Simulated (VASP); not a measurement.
# Sb3Au (Im-3m) in VASP: notebook, part 2 of 2

VASP 6.6.1. Earlier steps stand in the parts before.

### Step 3. Single point, PBEsol

File INCAR:

```
SYSTEM = Sb3Au
PREC     = Accurate       ! precision mode
ENCUT    = 520            ! plane-wave cutoff, eV
EDIFF    = 1E-6           ! SCF threshold, eV
ISMEAR   = 0              ! smearing method
SIGMA    = 0.1            ! smearing width, eV
LREAL    = .FALSE.        ! projectors in reciprocal space
LASPH    = .TRUE.         ! aspherical terms in the spheres
NELM     = 100            ! most SCF steps
ALGO     = Normal         ! electronic algorithm
ISIF     = 2              ! what is computed and relaxed
LWAVE    = .FALSE.        ! write WAVECAR
LCHARG   = .FALSE.        ! write CHGCAR
GGA      = PS             ! functional
NBANDS   = 21             ! bands
```

File KPOINTS:

```
Automatic mesh
0
G
  10 10 10
  0 0 0
```

File POSCAR:

```
Sb3Au
1.0
   -3.0400000000      3.0400000000      3.0400000000
    3.0400000000     -3.0400000000      3.0400000000
    3.0400000000      3.0400000000     -3.0400000000
Sb Au
3 1
Direct
    0.0000000000      0.5000000000      0.5000000000
    0.5000000000      0.0000000000      0.5000000000
    0.5000000000      0.5000000000      0.0000000000
    0.0000000000      0.0000000000      0.0000000000
```

Potentials or basis: VASP PAW PBE potentials, release 64 (Sb, Au).

Launch:

```bash
cat potpaw_PBE.64/Sb/POTCAR potpaw_PBE.64/Au/POTCAR > POTCAR
mpirun -np 1 vasp_std > vasp.out
```

OUTCAR:

```text
SYSTEM = Sb3Au
   PREC = Accurate
   ENCUT = 520
   EDIFF = 1E-6
   ISMEAR = 0
   LREAL = .FALSE.
   LASPH = .TRUE.
   NELM = 100
   ISIF = 2
   GGA = PS

 ion  position               nearest neighbor table
   1  0.000  0.500  0.500-   2 3.04   3 3.04   4 3.04   4 3.04   3 3.04   2 3.04
   2  0.500  0.000  0.500-   1 3.04   3 3.04   4 3.04   3 3.04   4 3.04   1 3.04
   3  0.500  0.500  0.000-   1 3.04   2 3.04   4 3.04   2 3.04   1 3.04   4 3.04
   4  0.000  0.000  0.000-   1 3.04   2 3.04   3 3.04   1 3.04   2 3.04   3 3.04

  LATTYP: Found a body centered cubic cell.
 ALAT       =     6.0800000000

  Lattice vectors:

 A1 = (  -3.0400000000,   3.0400000000,   3.0400000000)
 A2 = (   3.0400000000,  -3.0400000000,   3.0400000000)
 A3 = (   3.0400000000,   3.0400000000,  -3.0400000000)

Analysis of symmetry for initial positions (statically):
=====================================================================
 Subroutine PRICEL returns:
 Original cell was already a primitive cell.

 Routine SETGRP: Setting up the symmetry group for a
 body centered cubic supercell.

 Subroutine GETGRP returns: Found 48 space group operations
 (whereof 48 operations were pure point group operations)
 out of a pool of 48 trial point group operations.

The static configuration has the point symmetry O_h .

Analysis of symmetry for dynamics (positions and initial velocities):
=====================================================================
 Subroutine PRICEL returns:
 Original cell was already a primitive cell.

 Routine SETGRP: Setting up the symmetry group for a
 body centered cubic supercell.

 Subroutine GETGRP returns: Found 48 space group operations
 (whereof 48 operations were pure point group operations)
 out of a pool of 48 trial point group operations.

The dynamic configuration has the point symmetry O_h .

 Subroutine INISYM returns: Found 48 space group operations
[... 120 lines left out ...]
     AMIX     =   0.40;   BMIX     =  1.00
     AMIX_MAG =   1.60;   BMIX_MAG =  1.00
  volume/ion in A,a.u.               =      28.09       189.59
  Fermi-wavevector in a.u.,A,eV,Ry     =   1.005015  1.899202 13.742623  1.010054
  Thomas-Fermi vector in A             =   2.137667
   LORBIT       =      0    0 simple, 1 ext, 2 COOP (PROOUT), +10 PAW based schemes
   GGA     = PS    functional components
   LHFCALC =     F    Hartree Fock is set to
   AEXX    =    0.0000 exact exchange contribution
   IVDW    =     0    specifies the selected vdW correction
   LEPSILON=     F    determine dielectric tensor
   LRPA    =     F    only Hartree local field effects (RPA)
 non-spin polarized calculation
 Gauss-broadening in eV      SIGMA  =   0.10
  energy-cutoff  :      520.00
  volume of cell :      112.38
 maximum number of plane-waves:      3044
   NGX = 19   NGY = 19   NGZ = 19

 number of electron      26.0000003 magnetization

 Free energy of the ion-electron system (eV)
  ---------------------------------------------------
  ext. energy  EPLUGINS =         0.00000000
  ---------------------------------------------------
  free energy    TOTEN  =       -17.23756632 eV

  energy without entropy =      -17.22630806  energy(sigma->0) =      -17.23193719

 E-fermi :   6.5469     XC(G=0): -10.0348

 val. band max:        6.5400575144   @ k =   0.4000   0.1000   0.1000
 cond. band min:       6.5512044542   @ k =   0.2000   0.1000   0.0000
 fundamental gap:      0.0111469398
 Fermi energy:         6.5469242370

 k-point     1 :       0.0000    0.0000    0.0000
  band No.  band energies     occupation
      1      -5.3124      2.00000
      2      -0.8353      2.00000
      3      -0.8353      2.00000
      4       2.7319      2.00000
      5       2.7319      2.00000
      6       2.7319      2.00000
[... 565 lines left out ...]
     20      12.6407      0.00000
     21      12.9115      0.00000

 [... further k-points ...]

------------------------ aborting loop because EDIFF is reached ----------------------------------------

  FORCE on cell =-STRESS in cart. coord.  units (eV):
  Direction    XX          YY          ZZ          XY          YZ          ZX
  --------------------------------------------------------------------------------------
  -------------------------------------------------------------------------------------
  Total       -4.4935161     -4.4935161     -4.4935161      0.0000000      0.0000000      0.0000000
  in kB      -64.0643081    -64.0643081    -64.0643081      0.0000000      0.0000000      0.0000000
  external PRESSURE =     -64.0643081 kB  Pullay stress =       0.0000000 kB

 VOLUME and BASIS-vectors are now :
 -----------------------------------------------------------------------------
  energy-cutoff  :      520.00
  volume of cell :      112.38
      direct lattice vectors                 reciprocal lattice vectors
    -3.040000000  3.040000000  3.040000000     0.000000000  0.164473684  0.164473684
     3.040000000 -3.040000000  3.040000000     0.164473684  0.000000000  0.164473684
     3.040000000  3.040000000 -3.040000000     0.164473684  0.164473684  0.000000000

 POSITION                                       TOTAL-FORCE (eV/Angst)
 -----------------------------------------------------------------------------------
      3.04000      0.00000      0.00000         0.000000      0.000000      0.000000
      0.00000      3.04000      0.00000        -0.000000     -0.000000     -0.000000
      0.00000      0.00000      3.04000        -0.000000     -0.000000      0.000000
      0.00000      0.00000      0.00000         0.000000      0.000000      0.000000
 -----------------------------------------------------------------------------------
    total drift:                               -0.000000      0.000000      0.000000

  FREE ENERGIE OF THE ION-ELECTRON SYSTEM (eV)
  ---------------------------------------------------
  free  energy   TOTEN  =       -17.2375663168 eV

  energy  without entropy=      -17.2263080570  energy(sigma->0) =      -17.23193719
```

OSZICAR:

```text
N       E                     dE             d eps       ncg     rms          rms(c)
DAV:   1     0.127885937184E+03    0.12789E+03   -0.98714E+03  1974   0.103E+03
DAV:   2    -0.103584492933E+02   -0.13824E+03   -0.13219E+03  2390   0.185E+02
DAV:   3    -0.176700558416E+02   -0.73116E+01   -0.71595E+01  2393   0.452E+01
DAV:   4    -0.177535311563E+02   -0.83475E-01   -0.83378E-01  2226   0.513E+00
DAV:   5    -0.177545271758E+02   -0.99602E-03   -0.99596E-03  2303   0.647E-01    0.579E+00
DAV:   6    -0.173012469199E+02    0.45328E+00   -0.33425E+00  2094   0.145E+01    0.434E+00
DAV:   7    -0.172474320868E+02    0.53815E-01   -0.26492E-01  2034   0.425E+00    0.234E+00
DAV:   8    -0.172412769176E+02    0.61552E-02   -0.72595E-02  2136   0.164E+00    0.393E-01
DAV:   9    -0.172375540236E+02    0.37229E-02   -0.16395E-02  2089   0.112E+00    0.175E-01
DAV:  10    -0.172376080676E+02   -0.54044E-04   -0.95661E-04  2159   0.162E-01    0.415E-02
DAV:  11    -0.172375654858E+02    0.42582E-04   -0.19973E-04  2150   0.121E-01    0.988E-03
DAV:  12    -0.172375669210E+02   -0.14353E-05   -0.23470E-05  2179   0.263E-02    0.984E-03
DAV:  13    -0.172375663168E+02    0.60426E-06   -0.14130E-06  1179   0.101E-02
   1 F= -.17237566E+02 E0= -.17231937E+02  d E =-.112583E-01
```

Run time: 44 s. Hardware: 1 thread of Intel Xeon 6975P-C (Granite Rapids), shared host; peak memory 0.3 GiB.

What came out:

```yaml
Free_energy: -17.2376 eV
Pressure: -6.4 GPa
Band_gap_on_the_k_mesh: none (metal or under the smearing width)
```

Caveat: the PAW data sets were made with another functional, which shifts forces and pressure a little.
